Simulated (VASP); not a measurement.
# CaAl2SiO6 (C2) in VASP: electric field gradients with r2SCAN

Aim: the electric field gradients of CaAl2SiO6 with r2SCAN.

Everything below comes from runs of VASP 6.6.1. Logs are shortened: lines on timing, memory, paths and dates and some standing lists are left out, and cuts for length are marked.

## Step 1: The cell of the first run

The structure is monoclinic, space group C2 (No. 5). The conventional cell has a = 9.721 Å, b = 8.721 Å, c = 5.337 Å, α = 90.00°, β = 106.08°, γ = 90.00°. Ca (site symmetry 2) has 12 O at 2.40 to 3.63 Å and 4 Si at 3.12 to 3.72 Å and 7 Al at 3.24 to 3.51 Å within 3.8 Å. Ca (site symmetry 2) has 8 O at 2.39 to 2.57 Å and 4 Al at 3.15 to 3.29 Å and 2 Si at 3.18 Å within 3.3 Å. Within 2.3 Å of Al (site symmetry 1) lie 4 O at 1.74 to 1.79 Å. Al (site symmetry 2) has 6 O at 1.85 to 2.03 Å within 2.5 Å. Within 2.5 Å of Al (site symmetry 2) lie 6 O at 1.90 to 2.07 Å. Si (site symmetry 1) has 4 O at 1.63 to 1.66 Å within 2.2 Å. O (site symmetry 1) has 3 Al at 1.78 to 2.02 Å and 1 Ca at 2.40 Å and 10 O at 2.53 to 3.08 Å within 3.1 Å. O (site symmetry 1) has 2 Al at 1.74 to 1.85 Å and 1 Ca at 2.39 Å within 2.4 Å.

## Step 2: Electric field gradients, r2SCAN

Input file POSCAR:

```
CaAl2SiO6
1.0
    4.8605450000     -4.3607340000      0.0000000000
    4.8605450000      4.3607340000      0.0000000000
   -1.4786670000      0.0000000000      5.1281950000
Ca Al Si O
2 4 2 12
Direct
    0.3112770000      0.6887230000      0.0000000000
    0.6891200000      0.3108800000      0.5000000000
    0.3838930000      0.1860560000      0.9614280000
    0.8139440000      0.6161070000      0.0385720000
    0.9092800000      0.0907200000      0.0000000000
    0.0910940000      0.9089060000      0.5000000000
    0.6138560000      0.8051160000      0.5338930000
    0.1948840000      0.3861440000      0.4661070000
    0.1779970000      0.0131260000      0.8624440000
    0.6421400000      0.1016470000      0.0713640000
    0.3704510000      0.3424400000      0.7235700000
    0.9868740000      0.8220030000      0.1375560000
    0.8983530000      0.3578600000      0.9286360000
    0.6575600000      0.6295490000      0.2764300000
    0.8046320000      0.9690710000      0.6184570000
    0.3746440000      0.9020520000      0.4461950000
    0.6221800000      0.6710570000      0.7636280000
    0.0309290000      0.1953680000      0.3815430000
    0.0979480000      0.6253560000      0.5538050000
    0.3289430000      0.3778200000      0.2363720000
```

Input file INCAR.step1:

```
  PREC = Accurate
  ENCUT = 520
  ISMEAR = -1
  SIGMA = 0.02
  LREAL = Auto
  LASPH = T
  NELM = 100
  NBANDS = 72
  GGA = PE
  ALGO = Normal
  EDIFF = 1E-4
  LWAVE = T
  LCHARG = F
```

Input file INCAR.step2:

```
  PREC = Accurate
  ENCUT = 520
  EDIFF = 1E-8
  ISMEAR = -1
  SIGMA = 0.02
  LREAL = Auto
  LASPH = T
  NELM = 100
  ALGO = Normal
  ISIF = 2
  LWAVE = F
  LCHARG = F
  METAGGA = R2SCAN
  LMIXTAU = T
  LEFG = T
  NBANDS = 72
  ISTART = 1
```

Input file KPOINTS:

```
regular mesh
0
Gamma
  3 3 4
```

Potentials or basis: VASP PAW PBE potentials, release 64 (Ca_sv, Al, Si, O).

Started as:

```console
$ cat potpaw_PBE.64/Ca_sv/POTCAR potpaw_PBE.64/Al/POTCAR potpaw_PBE.64/Si/POTCAR potpaw_PBE.64/O/POTCAR > POTCAR
$ cp INCAR.step1 INCAR
$ mpirun -np 1 vasp_std > vasp.out
$ cp INCAR.step2 INCAR
$ mpirun -np 1 vasp_std > vasp.out
```

OUTCAR:

```text
PREC = Accurate
   ENCUT = 520
   EDIFF = 1E-8
   ISMEAR = -1
   LREAL = Auto
   LASPH = T
   NELM = 100
   ISIF = 2
   METAGGA = R2SCAN
   ISTART = 1

 ion  position               nearest neighbor table
   1  0.311  0.689  0.000-   9 2.40  12 2.40  11 2.47  14 2.47  16 2.48  19 2.48   7 3.12   8 3.12
                             4 3.24   3 3.24
   2  0.689  0.311  0.500-  10 2.39  13 2.39  15 2.44  18 2.44  17 2.52  20 2.52   4 3.15   3 3.15

   3  0.384  0.186  0.961-  10 1.74  11 1.77   9 1.78  20 1.79   2 3.15   8 3.15   6 3.16   8 3.17
                             1 3.24   5 3.28
   4  0.814  0.616  0.039-  13 1.74  14 1.77  12 1.78  17 1.79   2 3.15   7 3.15   6 3.16   7 3.17
                             1 3.24   5 3.28
   5  0.909  0.091  0.000-  10 1.85  13 1.85  12 2.02   9 2.02  15 2.03  18 2.03   6 3.10   6 3.10
                             8 3.21   7 3.21   3 3.28   4 3.28
   6  0.091  0.909  0.500-   9 1.90  12 1.90  16 1.93  19 1.93  18 2.07  15 2.07   5 3.10   5 3.10
                             3 3.16   4 3.16
   7  0.614  0.805  0.534-  16 1.63  17 1.64  14 1.65  15 1.66   1 3.12   4 3.15   4 3.17   5 3.21

   8  0.195  0.386  0.466-  19 1.63  20 1.64  11 1.65  18 1.66   1 3.12   3 3.15   3 3.17   5 3.21

   9  0.178  0.013  0.862-   3 1.78   6 1.90   5 2.02   1 2.40
  10  0.642  0.102  0.071-   3 1.74   5 1.85   2 2.39
  11  0.370  0.342  0.724-   8 1.65   3 1.77   1 2.47
  12  0.987  0.822  0.138-   4 1.78   6 1.90   5 2.02   1 2.40
  13  0.898  0.358  0.929-   4 1.74   5 1.85   2 2.39
  14  0.658  0.630  0.276-   7 1.65   4 1.77   1 2.47
  15  0.805  0.969  0.618-   7 1.66   5 2.03   6 2.07   2 2.44
  16  0.375  0.902  0.446-   7 1.63   6 1.93   1 2.48
  17  0.622  0.671  0.764-   7 1.64   4 1.79   2 2.52
  18  0.031  0.195  0.382-   8 1.66   5 2.03   6 2.07   2 2.44
  19  0.098  0.625  0.554-   8 1.63   6 1.93   1 2.48
  20  0.329  0.378  0.236-   8 1.64   3 1.79   2 2.52

  LATTYP: Found a base centered monoclinic cell.
 ALAT       =     9.7210900000
 B/A-ratio  =     0.8971697618
 C/A-ratio  =     0.5490247573
 COS(beta)  =    -0.2770534025

  Lattice vectors:

 A1 = (   4.8605450000,  -4.3607340000,   0.0000000000)
 A2 = (   4.8605450000,   4.3607340000,   0.0000000000)
 A3 = (  -1.4786670000,   0.0000000000,   5.1281950000)

Analysis of symmetry for initial positions (statically):
=====================================================================
 Subroutine PRICEL returns:
 Original cell was already a primitive cell.

 Routine SETGRP: Setting up the symmetry group for a
 base centered monoclinic supercell.

 Subroutine GETGRP returns: Found  2 space group operations
 (whereof  2 operations were pure point group operations)
 out of a pool of  4 trial point group operations.

The static configuration has the point symmetry C_2 .

Analysis of symmetry for dynamics (positions and initial velocities):
=====================================================================
 Subroutine PRICEL returns:
 Original cell was already a primitive cell.

 Routine SETGRP: Setting up the symmetry group for a
 base centered monoclinic supercell.

 Subroutine GETGRP returns: Found  2 space group operations
 (whereof  2 operations were pure point group operations)
 out of a pool of  4 trial point group operations.

The dynamic configuration has the point symmetry C_2 .

 Subroutine INISYM returns: Found  2 space group operations
 (whereof  2 operations are pure point group operations),
 and found     1 'primitive' translations

----------------------------------------------------------------------------------------

                                     Primitive cell

  volume of cell :     217.3898

  direct lattice vectors                    reciprocal lattice vectors
     4.860545000 -4.360734000  0.000000000     0.102869123 -0.114659596  0.029661348
     4.860545000  4.360734000  0.000000000     0.102869123  0.114659596  0.029661348
    -1.478667000  0.000000000  5.128195000     0.000000000  0.000000000  0.195000385

  length of vectors
     6.529999902  6.529999902  5.337119078     0.156871524  0.156871524  0.195000385

  position of ions in fractional coordinates (direct lattice)
     0.311277000  0.688723000  0.000000000
     0.689120000  0.310880000  0.500000000
     0.383893000  0.186056000  0.961428000
     0.813944000  0.616107000  0.038572000
     0.909280000  0.090720000  0.000000000
[... 87 lines left out ...]
   NGX,Y,Z   is equivalent  to a cutoff of  12.73, 12.73, 12.46 a.u.
   NGXF,Y,Z  is equivalent  to a cutoff of  25.46, 25.46, 24.92 a.u.
 SYSTEM =  unknown system
   PREC   = accura    normal or accurate (medium, high low for compatibility)
   ISTART =      1    job   : 0-new  1-cont  2-samecut
   ICHARG =      0    charge: 1-file 2-atom 10-const
   ISPIN  =      1    spin polarized calculation?
   LNONCOLLINEAR =      F non collinear calculations
   LSORBIT =      F    spin-orbit coupling
   LASPH  =      T    aspherical Exc in radial PAW
   ENCUT  =  520.0 eV  38.22 Ry    6.18 a.u.  12.14 12.14  9.92*2*pi/ulx,y,z
   NELM   =    100;   NELMIN=  2; NELMDL=  0     # of ELM steps
   EDIFF  = 0.1E-07   stopping-criterion for ELM
   LREAL  =      T    real-space projection
   EDIFFG = 0.1E-06   stopping-criterion for IOM
   NSW    =      0    number of steps for IOM
   IBRION =     -1    ionic relax: 0-MD 1-quasi-New 2-CG
   NFREE  =      0    steps in history (QN), initial steepest desc. (CG)
   ISIF   =      2    stress and relaxation
   ISYM   =      2    0-nonsym 1-usesym 2-fastsym
   POTIM  = 0.5000    time-step for ionic-motion
   TEBEG  =    0.0;   TEEND  =   0.0 temperature during run
   PSTRESS=    0.0 pullay stress
   NELECT =     112.0000    total number of electrons
   NUPDOWN=      -1.0000    fix difference up-down
   EMIN   =  10.00;   EMAX   =-10.00  energy-range for DOS
   EFERMI =   0.00;   METHOD = LEGACY
   ISMEAR =    -1;   SIGMA  =   0.02  broadening in eV -4-tet -1-fermi 0-gaus
   EFERMI_NEDOS =   21; number of points for ismear=-14 and -15
   IALGO  =     38    algorithm
   IMIX   =      4    mixing-type and parameters
     AMIX     =   0.40;   BMIX     =  1.00
     AMIX_MAG =   1.60;   BMIX_MAG =  1.00
  volume/ion in A,a.u.               =      10.87        73.35
  Fermi-wavevector in a.u.,A,eV,Ry     =   1.312405  2.480085 23.434761  1.722406
  Thomas-Fermi vector in A             =   2.442799
   LORBIT       =      0    0 simple, 1 ext, 2 COOP (PROOUT), +10 PAW based schemes
   METAGGA = R2SCAN    functional components
   LHFCALC =     F    Hartree Fock is set to
   AEXX    =    0.0000 exact exchange contribution
   IVDW    =     0    specifies the selected vdW correction
   LEPSILON=     F    determine dielectric tensor
   LRPA    =     F    only Hartree local field effects (RPA)
 non-spin polarized calculation
  energy-cutoff  :      520.00
  volume of cell :      217.39
 maximum number of plane-waves:      5872
 NGX is ok and might be reduce to    50
   NGX = 25   NGY = 25   NGZ = 19

 number of electron     112.0000020 magnetization

 Free energy of the ion-electron system (eV)
  ---------------------------------------------------
  ext. energy  EPLUGINS =         0.00000000
  ---------------------------------------------------
  free energy    TOTEN  =      -196.39195953 eV

  energy without entropy =     -196.39195953  energy(sigma->0) =     -196.39195953

 E-fermi :   4.0493     XC(G=0): -11.1520

 val. band max:        3.5903372687   @ k =  -0.3333   0.3333   0.0000
 cond. band min:       8.8318900517   @ k =   0.0000   0.0000   0.0000
 fundamental gap:      5.2415527830
 Fermi energy:         4.0492603555

 k-point     1 :       0.0000    0.0000    0.0000
  band No.  band energies     occupation
      1     -35.9137      2.00000
      2     -35.6966      2.00000
      3     -16.7122      2.00000
      4     -16.6550      2.00000
      5     -16.4498      2.00000
      6     -16.3393      2.00000
[... 983 lines left out ...]
     67      12.6775      0.00000
     68      12.6858      0.00000
 [bands above 68 left out]

------------------------ aborting loop because EDIFF is reached ----------------------------------------

  FORCE on cell =-STRESS in cart. coord.  units (eV):
  Direction    XX          YY          ZZ          XY          YZ          ZX
  --------------------------------------------------------------------------------------
  -------------------------------------------------------------------------------------
  Total       -7.7318501     -7.3374188     -7.4533426      0.0000000      0.0000000     -0.0431784
  in kB      -56.9842609    -54.0772752    -54.9316411      0.0000000      0.0000000     -0.3182279
  external PRESSURE =     -55.3310591 kB  Pullay stress =       0.0000000 kB

 VOLUME and BASIS-vectors are now :
 -----------------------------------------------------------------------------
  energy-cutoff  :      520.00
  volume of cell :      217.39
      direct lattice vectors                 reciprocal lattice vectors
     4.860545000 -4.360734000  0.000000000     0.102869123 -0.114659596  0.029661348
     4.860545000  4.360734000  0.000000000     0.102869123  0.114659596  0.029661348
    -1.478667000  0.000000000  5.128195000     0.000000000  0.000000000  0.195000385

 POSITION                                       TOTAL-FORCE (eV/Angst)
 -----------------------------------------------------------------------------------
      4.86055      1.64594      0.00000        -0.000000      0.008576     -0.000000
      4.12121     -1.64940      2.56410        -0.000000      0.032951     -0.000000
      1.34863     -0.86271      4.93039         0.039506      0.046074      0.053641
      6.89379     -0.86271      0.19780        -0.039506      0.046074     -0.053641
      4.86055     -3.56952      0.00000        -0.000000     -0.041277     -0.000000
      4.12121      3.56626      2.56410         0.000000     -0.020093     -0.000000
[... 12 lines left out ...]
      2.69676      2.29989      2.84002        -0.000044     -0.226970     -0.160374
      3.08574      0.21314      1.21216        -0.247912      0.026071      0.108980
 -----------------------------------------------------------------------------------
    total drift:                               -0.000000      0.001136      0.000000

  FREE ENERGIE OF THE ION-ELECTRON SYSTEM (eV)
  ---------------------------------------------------
  free  energy   TOTEN  =      -196.3919595278 eV

  energy  without entropy=     -196.3919595278  energy(sigma->0) =     -196.39195953

 Electric field gradients (V/A^2)
---------------------------------------------------------------------
 ion       V_xx      V_yy      V_zz      V_xy      V_xz      V_yz
---------------------------------------------------------------------
   1      33.478   -26.152    -7.326    -0.000    -3.839    -0.000
   2      38.555    -9.868   -28.687     0.000   -13.211     0.000
   3      -7.213    -3.462    10.675    13.888    -9.089    14.753
   4      -7.213    -3.462    10.675   -13.888    -9.089   -14.753
   5     -11.079    -8.406    19.485    -0.000    11.503    -0.000
   6       9.029    13.634   -22.663     0.000    -8.087     0.000
[... 12 lines left out ...]
  19       0.834    23.512   -24.346    48.306    11.380    16.837
  20     -12.205    -7.279    19.484    -7.507   -30.851    31.845
---------------------------------------------------------------------

 Electric field gradients after diagonalization (V/A^2)
 (convention: |V_zz| > |V_xx| > |V_yy|)
----------------------------------------------------------------------
 ion       V_xx      V_yy      V_zz     asymmetry (V_yy - V_xx)/ V_zz
----------------------------------------------------------------------
   1     -26.152    -7.684    33.836       0.546
   2     -31.189    -9.868    41.057       0.519
   3      19.970     6.838   -26.808       0.490
   4      19.970     6.838   -26.808       0.490
   5     -14.924    -8.406    23.330       0.279
   6      13.634    10.974   -24.607       0.108
[... 12 lines left out ...]
  19     -37.703   -28.620    66.322       0.137
  20     -37.133   -17.195    54.328       0.367
----------------------------------------------------------------------

           NMR quadrupolar parameters

 Cq : quadrupolar parameter    Cq=e*Q*V_zz/h
 eta: asymmetry parameters     (V_yy - V_xx)/ V_zz
 Q  : nuclear electric quadrupole moment in mb (millibarn)
----------------------------------------------------------------------
 ion       Cq(MHz)       eta       Q (mb)
----------------------------------------------------------------------
   1       0.082       0.546       1.000
   2       0.099       0.519       1.000
   3      -0.065       0.490       1.000
   4      -0.065       0.490       1.000
   5       0.056       0.279       1.000
   6      -0.060       0.108       1.000
[... 12 lines left out ...]
  19       0.160       0.137       1.000
  20       0.131       0.367       1.000
----------------------------------------------------------------------
```

It took 10 min on 1 thread of Intel Xeon 6975P-C (Granite Rapids), shared host; peak memory 0.41 GiB.

Results:

```
Free energy                             : -196.3920 eV
Pressure                                : -5.5 GPa
Largest force                           : 0.293 eV/Å
Band gap on the k mesh                  : 5.24 eV (least direct gap 5.27 eV)
Largest electric field gradient by atom : Ca +33.8, +41.1; Al -26.8, +23.3, -24.6 (each value once); Si -16.3; O -38.2, +43.3, +54.4, +54.7, +66.3, +54.3 (each value once) V/Å²
```

Forces on the atoms (eV/Å):
```
Ca   0.000  0.009  0.000
Ca   0.000  0.033  0.000
Al   0.040  0.046  0.054
Al  -0.040  0.046 -0.054
Al   0.000 -0.041  0.000
Al   0.000 -0.020  0.000
Si  -0.074 -0.080 -0.057
Si   0.074 -0.080  0.057
O    0.168  0.066 -0.089
O    0.052  0.121 -0.138
O   -0.221  0.115 -0.120
O   -0.168  0.066  0.089
O   -0.052  0.121  0.138
O    0.221  0.115  0.120
O   -0.287 -0.057 -0.017
O    0.000 -0.227  0.160
O    0.248  0.026 -0.109
O    0.287 -0.057  0.017
O    0.000 -0.227 -0.160
O   -0.248  0.026  0.109
```

Levels at points of the mesh, in eV from the valence-band top:
```csv
k point,band 53,band 54,band 55,band 56,band 57,band 58,band 59,band 60
"(0.00, 0.00, 0.00)",-0.80,-0.54,-0.45,-0.03,5.24,7.36,7.48,7.68
"(0.00, 0.00, 0.50)",-0.94,-0.89,-0.49,-0.01,6.85,6.89,7.40,7.57
```

Electric field gradients, principal values (V/Å²):
| atom | least | middle | greatest (by size) |
| --- | --- | --- | --- |
| 1 Ca | -7.684 | -26.152 | 33.836 |
| 2 Ca | -9.868 | -31.189 | 41.057 |
| 3 Al | 6.838 | 19.970 | -26.808 |
| 4 Al | 6.838 | 19.970 | -26.808 |
| 5 Al | -8.406 | -14.924 | 23.330 |
| 6 Al | 10.974 | 13.634 | -24.607 |
| 7 Si | 2.739 | 13.525 | -16.264 |
| 8 Si | 2.739 | 13.525 | -16.264 |
| 9 O | 13.747 | 24.440 | -38.187 |
| 10 O | -12.931 | -30.326 | 43.257 |
| 11 O | -19.289 | -35.143 | 54.432 |
| 12 O | 13.747 | 24.440 | -38.187 |
| 13 O | -12.931 | -30.326 | 43.257 |
| 14 O | -19.289 | -35.143 | 54.432 |
| 15 O | -9.613 | -45.124 | 54.737 |
| 16 O | -28.620 | -37.703 | 66.322 |
| 17 O | -17.195 | -37.133 | 54.328 |
| 18 O | -9.613 | -45.124 | 54.737 |
| 19 O | -28.620 | -37.703 | 66.322 |
| 20 O | -17.195 | -37.133 | 54.328 |

Caveat: the cell stands under tension; without QUAD_EFG the Cq values of the log hold for a quadrupole moment of 1 mb, not for the nuclei; the PAW data sets were made with another functional, which shifts forces and pressure a little. A k mesh can miss the band edges.
